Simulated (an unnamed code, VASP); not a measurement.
# Cross-check of Cr2O3 (Eskolaite) between VASP and the unnamed code, part 2 of 2

Aim: how closely do two programs agree when they are given the same cell, functional and k mesh?  The cell is taken from a series of runs on this material, whose earlier steps may have relaxed or scaled it; both programs get it as it stands.

VASP 6.6.1 and the unnamed code.

So far: Starting point; the unnamed code: single point, PBE.

In doubt: warnings of the run leave room for a lower electronic state, so energies may not be the lowest and differences between runs may mislead.

### 3. VASP: single point, PBE

Level of this step: PBE, spin-polarised from a ferromagnetic start; plane waves and PAW (Cr_pv, O) (VASP).

The same cell, functional, mesh and smearing now go to VASP, with its own data sets and cutoff.

Lines of VASP's logs that name or quote its potential files are left out.

File INCAR:

```
SYSTEM = Cr2O3
PREC = Accurate
ENCUT = 520
EDIFF = 1E-06
NELM = 100
ISMEAR = -1
SIGMA = 0.05
LREAL = .FALSE.
ALGO = Normal
GGA = PE
NBANDS = 63
ISPIN = 2
MAGMOM = 2.41 2.41 2.41 2.41 0.02 0.02 0.02 0.02 0.02 0.02
LASPH = .TRUE.
LMAXMIX = 4
LORBIT = 11
LWAVE = .FALSE.
LCHARG = .FALSE.
KPAR = 4
ISIF = 2
```

File POSCAR:

```
Cr2O3
1.0
    2.4785000000      1.4309626422      4.5307666667
   -2.4785000000      1.4309626422      4.5307666667
    0.0000000000     -2.8619252844      4.5307666667
Cr O
4 6
Direct
    0.3474800000      0.3474800000      0.3474800000
    0.1525200000      0.1525200000      0.1525200000
    0.6525200000      0.6525200000      0.6525200000
    0.8474800000      0.8474800000      0.8474800000
    0.5558000000      0.2500000000      0.9442000000
    0.2500000000      0.9442000000      0.5558000000
    0.9442000000      0.5558000000      0.2500000000
    0.4442000000      0.7500000000      0.0558000000
    0.7500000000      0.0558000000      0.4442000000
    0.0558000000      0.4442000000      0.7500000000
```

File KPOINTS:

```
Automatic mesh
0
Gamma
6 6 6
0 0 0
```

Potentials, in the order of the species: Cr_pv and O (PBE family, release 64).

Run with:

```sh
mpirun -np 4 vasp_std
```

Numbers of over 12 decimals in the logs are rounded to 6 here.

The program printed:

```text
[banner, memory and clock lines left out]
running    4 mpi-ranks, on    1 nodes
 distrk:  each k-point on    1 cores,    4 groups
 distr:  one band on    1 cores,    1 groups

 POSCAR found type information on POSCAR CrO
 POSCAR found :  2 types and      10 ions
 LDA part: xc-table for (Slater+PW92), standard interpolation
 POSCAR, INCAR and KPOINTS ok, starting setup
 FFT: planning ... GRIDC
 FFT: planning ... GRID_SOFT
 FFT: planning ... GRID
 WAVECAR not read
 entering main loop
       N       E                     dE             d eps       ncg     rms          rms(c)
DAV:   1     0.115701514941E+04    0.11570E+04   -0.44592E+04  8272   0.154E+03
DAV:   2     0.159644944018E+02   -0.11411E+04   -0.10458E+04  8291   0.488E+02
DAV:   3    -0.101325042155E+03   -0.11729E+03   -0.11309E+03  8695   0.167E+02
DAV:   4    -0.104372801560E+03   -0.30478E+01   -0.30294E+01  8961   0.278E+01
DAV:   5    -0.104446254680E+03   -0.73453E-01   -0.73364E-01 11460   0.359E+00    0.439E+01
DAV:   6    -0.886602790684E+02    0.15786E+02   -0.95921E+01 10208   0.667E+01    0.270E+01
DAV:   7    -0.869176028584E+02    0.17427E+01   -0.22510E+01  9919   0.413E+01    0.192E+01
DAV:   8    -0.872470382458E+02   -0.32944E+00   -0.22835E+00  9011   0.691E+00    0.115E+01
DAV:   9    -0.871156899298E+02    0.13135E+00   -0.83558E-01 10315   0.628E+00    0.421E+00
DAV:  10    -0.871599453726E+02   -0.44255E-01   -0.48768E-01  9301   0.596E+00    0.278E+00
DAV:  11    -0.871797983156E+02   -0.19853E-01   -0.64405E-02  8869   0.209E+00    0.584E-01
DAV:  12    -0.871820745151E+02   -0.22762E-02   -0.55518E-03  9781   0.594E-01    0.273E-01
DAV:  13    -0.871824052183E+02   -0.33070E-03   -0.10051E-03  8858   0.222E-01    0.777E-02
DAV:  14    -0.871824025540E+02    0.26643E-05   -0.93207E-05  8862   0.703E-02    0.338E-02
DAV:  15    -0.871824141067E+02   -0.11553E-04   -0.21553E-05  8473   0.235E-02    0.872E-03
DAV:  16    -0.871824145344E+02   -0.42774E-06   -0.10832E-06  5857   0.756E-03
   1 F= -.87182415E+02 E0= -.87182343E+02  d E =-.142854E-03  mag=    11.9999
```

From OUTCAR (step 3):

```text
ion  position               nearest neighbor table
   1  0.347  0.347  0.347-   9 1.96  10 1.96   8 1.96   7 2.01   5 2.01   6 2.01   2 2.65   3 2.89
                             3 2.89   3 2.89
   2  0.153  0.153  0.153-   8 1.96  10 1.96   9 1.96   7 2.01   5 2.01   6 2.01   1 2.65   4 2.89
                             4 2.89   4 2.89
   3  0.653  0.653  0.653-   6 1.96   7 1.96   5 1.96  10 2.01   9 2.01   8 2.01   4 2.65   1 2.89
                             1 2.89   1 2.89
   4  0.847  0.847  0.847-   5 1.96   7 1.96   6 1.96  10 2.01   9 2.01   8 2.01   3 2.65   2 2.89
                             2 2.89   2 2.89
   5  0.556  0.250  0.944-   4 1.96   3 1.96   1 2.01   2 2.01
   6  0.250  0.944  0.556-   3 1.96   4 1.96   1 2.01   2 2.01
   7  0.944  0.556  0.250-   3 1.96   4 1.96   1 2.01   2 2.01
   8  0.444  0.750  0.056-   2 1.96   1 1.96   3 2.01   4 2.01
   9  0.750  0.056  0.444-   1 1.96   2 1.96   3 2.01   4 2.01
  10  0.056  0.444  0.750-   1 1.96   2 1.96   3 2.01   4 2.01

  LATTYP: Found a trigonal (rhomboedric) cell.
 ALAT       =     5.3589609927
 COS(alpha) =     0.5721942176

 Subroutine GETGRP returns: Found 12 space group operations
 (whereof  6 operations were pure point group operations)

The static configuration has the point symmetry S_6 .
 The point group associated with its full space group is D_3d.

 Found     32 irreducible k-points:

   k-points           NKPTS =     32   k-points in BZ     NKDIM =     32   number of bands    NBANDS=     63

   dimension x,y,z NGX =    40 NGY =   40 NGZ =   40
   dimension x,y,z NGXF=    80 NGYF=   80 NGZF=   80

   ENCUT  =  520.0 eV  38.22 Ry    6.18 a.u.   9.96  9.96  9.96*2*pi/ulx,y,z

   NELECT =      84.0000    total number of electrons

 k-points in reciprocal lattice and weights: Automatic mesh
   0.00000000  0.00000000  0.00000000       0.005
   0.16666667  0.00000000  0.00000000       0.028
   0.33333333  0.00000000  0.00000000       0.028
   0.50000000  0.00000000  0.00000000       0.014
   0.16666667  0.16666667  0.00000000       0.028
   0.33333333  0.16666667  0.00000000       0.056
   0.50000000  0.16666667  0.00000000       0.056
  -0.33333333  0.16666667  0.00000000       0.056
  -0.16666667  0.16666667  0.00000000       0.028
[...]
-0.33333333  0.50000000  0.33333333       0.028
   0.50000000  0.50000000  0.50000000       0.005

 average (electrostatic) potential at core
       1 -69.5120       2 -69.5120       3 -69.5120       4 -69.5120       5 -68.8178
       6 -68.8178       7 -68.8178       8 -68.8178       9 -68.8178      10 -68.8178

 E-fermi :   7.7482

 spin component 1
 k-point     1 :       0.0000    0.0000    0.0000
  band No.  band energies     occupation
    ...
     44       6.2998      1.00000
     45       7.0347      1.00000
     46       7.1501      0.99999
     47       7.1501      0.99999
     48       7.4740      0.99586
     49       8.7037      0.00000
     50       8.7037      0.00000
     51       8.7744      0.00000
     52       8.7744      0.00000
     53      10.3532      0.00000
    ...

 k-point     2 :       0.1667    0.0000    0.0000
  band No.  band energies     occupation
    ...
     44       6.4098      1.00000
     45       7.0097      1.00000
     46       7.0483      1.00000
     47       7.0949      1.00000
     48       7.4416      0.99783
     49       8.7369      0.00000
     50       8.7507      0.00000
     51       8.8522      0.00000
     52       8.9762      0.00000
     53      10.2112      0.00000
    ...

 k-point     3 :       0.3333    0.0000    0.0000
  band No.  band energies     occupation
    ...
     44       6.6336      1.00000
     45       6.8141      1.00000
     46       6.8563      1.00000
     47       6.9944      1.00000
     48       7.2928      0.99989
     49       8.9382      0.00000
     50       8.9772      0.00000
     51       9.0763      0.00000
     52       9.3801      0.00000
     53       9.7769      0.00000
    ...

 k-point     4 :       0.5000    0.0000    0.0000
  band No.  band energies     occupation
    ...
     44       6.6212      1.00000
     45       6.7942      1.00000
     46       6.7942      1.00000
     47       7.0248      1.00000
     48       7.0248      1.00000
     49       9.2235      0.00000
     50       9.2235      0.00000
     51       9.3880      0.00000
     52       9.3880      0.00000
     53       9.5781      0.00000
    ...

 k-point     5 :       0.1667    0.1667    0.0000
  band No.  band energies     occupation
    ...
     44       6.4890      1.00000
     45       6.9575      1.00000
     46       7.0017      1.00000
     47       7.1171      1.00000
     48       7.4115      0.99881
     49       8.6262      0.00000
     50       8.8266      0.00000
     51       8.8660      0.00000
     52       9.0618      0.00000
     53      10.0387      0.00000
    ...

 k-point     6 :       0.3333    0.1667    0.0000
  band No.  band energies     occupation
    ...
     44       6.7423      1.00000
     45       6.7634      1.00000
     46       6.8437      1.00000
     47       7.0921      1.00000
     48       7.3076      0.99985
     49       8.6411      0.00000
     50       8.9301      0.00000
     51       9.1245      0.00000
     52       9.3484      0.00000
     53       9.6199      0.00000
    ...

  Total        4.8073329      4.8073329      5.0053622      0.0000000     -0.0000000      0.0000000
  in kB       79.8867244     79.8867244     83.1775112      0.0000000     -0.0000000      0.0000000
  external PRESSURE =      80.9836533 kB  Pullay stress =       0.0000000 kB

  energy-cutoff  :      520.00
  volume of cell :       96.41
      direct lattice vectors                 reciprocal lattice vectors
     2.478500000  1.430962642  4.530766667     0.201734920  0.116471711  0.073571066
    -2.478500000  1.430962642  4.530766667    -0.201734920  0.116471711  0.073571066
     0.000000000 -2.861925284  4.530766667     0.000000000 -0.232943421  0.073571066

 POSITION                                       TOTAL-FORCE (eV/Angst)
 -----------------------------------------------------------------------------------
      0.00000      0.00000      4.72305         0.000000     -0.000000      0.649540
      0.00000      0.00000      2.07310         0.000000     -0.000000     -0.649540
      0.00000      0.00000      8.86925         0.000000     -0.000000     -0.649540
      0.00000      0.00000     11.51920         0.000000     -0.000000      0.649540
      0.75793     -1.54916      7.92884        -0.067572     -0.117038      0.000000
     -1.72057      0.11820      7.92884        -0.067572      0.117038      0.000000
      0.96265      1.43096      7.92884         0.135144     -0.000000      0.000000
     -0.75793      1.54916      5.66346         0.067572      0.117038      0.000000
      1.72057     -0.11820      5.66346         0.067572     -0.117038      0.000000
     -0.96265     -1.43096      5.66346        -0.135144     -0.000000      0.000000
 -----------------------------------------------------------------------------------
    total drift:                                0.000000     -0.000000      0.000000

  FREE ENERGIE OF THE ION-ELECTRON SYSTEM (eV)
  ---------------------------------------------------
  free  energy   TOTEN  =       -87.1824145344 eV

  energy  without entropy=      -87.1822716809  energy(sigma->0) =      -87.18234311

 total charge
# of ion       s       p       d       tot
------------------------------------------
    1        0.296   6.352   4.097  10.746
    2        0.296   6.352   4.097  10.746
    3        0.296   6.352   4.097  10.746
    4        0.296   6.352   4.097  10.746
    5        1.558   3.505   0.000   5.063
    6        1.558   3.505   0.000   5.063
    7        1.558   3.505   0.000   5.063
    8        1.558   3.505   0.000   5.063
    9        1.558   3.505   0.000   5.063
   10        1.558   3.505   0.000   5.063
--------------------------------------------------
tot         10.531  46.439  16.388  73.358

 magnetization (x)
# of ion       s       p       d       tot
------------------------------------------
    1        0.027   0.032   2.808   2.867
    2        0.027   0.032   2.808   2.867
    3        0.027   0.032   2.808   2.867
    4        0.027   0.032   2.808   2.867
    5       -0.001  -0.000   0.000  -0.002
    6       -0.001  -0.000   0.000  -0.002
    7       -0.001  -0.000   0.000  -0.002
    8       -0.001  -0.000   0.000  -0.002
    9       -0.001  -0.000   0.000  -0.002
   10       -0.001  -0.000   0.000  -0.002
--------------------------------------------------
tot          0.098   0.127  11.231  11.457

[... 6 further parts left out ...]
```

The run ends at a pressure of 8.10 GPa, with forces up to 0.65 eV/Å.

### 4. Differences

Known differences besides the PAW data sets themselves: VASP starts from the moments at which the unnamed code ended; the data sets hold 92 valence electrons in the unnamed code (default PAW (the set named soft_2) files) and 84 in VASP; the cutoff is 420 eV in the unnamed code and 520 eV in VASP; site moments are counted in spheres of each program's own size. Total energies have different zeros and are not compared.

The two programs side by side:

```
          quantity  unnamed  VASP  difference
 total moment (μB)   12.00  12.00        0.00
moment on Cr1 (μB)    2.41   2.87       -0.46
moment on Cr2 (μB)    2.41   2.87       -0.46
moment on Cr3 (μB)    2.41   2.87       -0.46
moment on Cr4 (μB)    2.41   2.87       -0.46
```

### 5. What came out

```
difference in moment on Cr1 (single point, PBE) : -0.46 μB
```

In words: The difference in moment on Cr1 is -0.46 μB (single point, PBE). Differences of this kind measure data sets and numerical settings, not the functional's error against experiment.

[Lines on the potential files, build, host, timing and source positions are cut from VASP's logs without a mark.]

[Logs are printed without paths, hosts, clocks, repeated set-up lines and the standing remarks that a program may print on its own settings, such as how far it seeks lower states.]

[Hosts, paths, dates, database ids (printed as entryN), source tags and the programs' standing remarks are cut or masked in the printed files.]
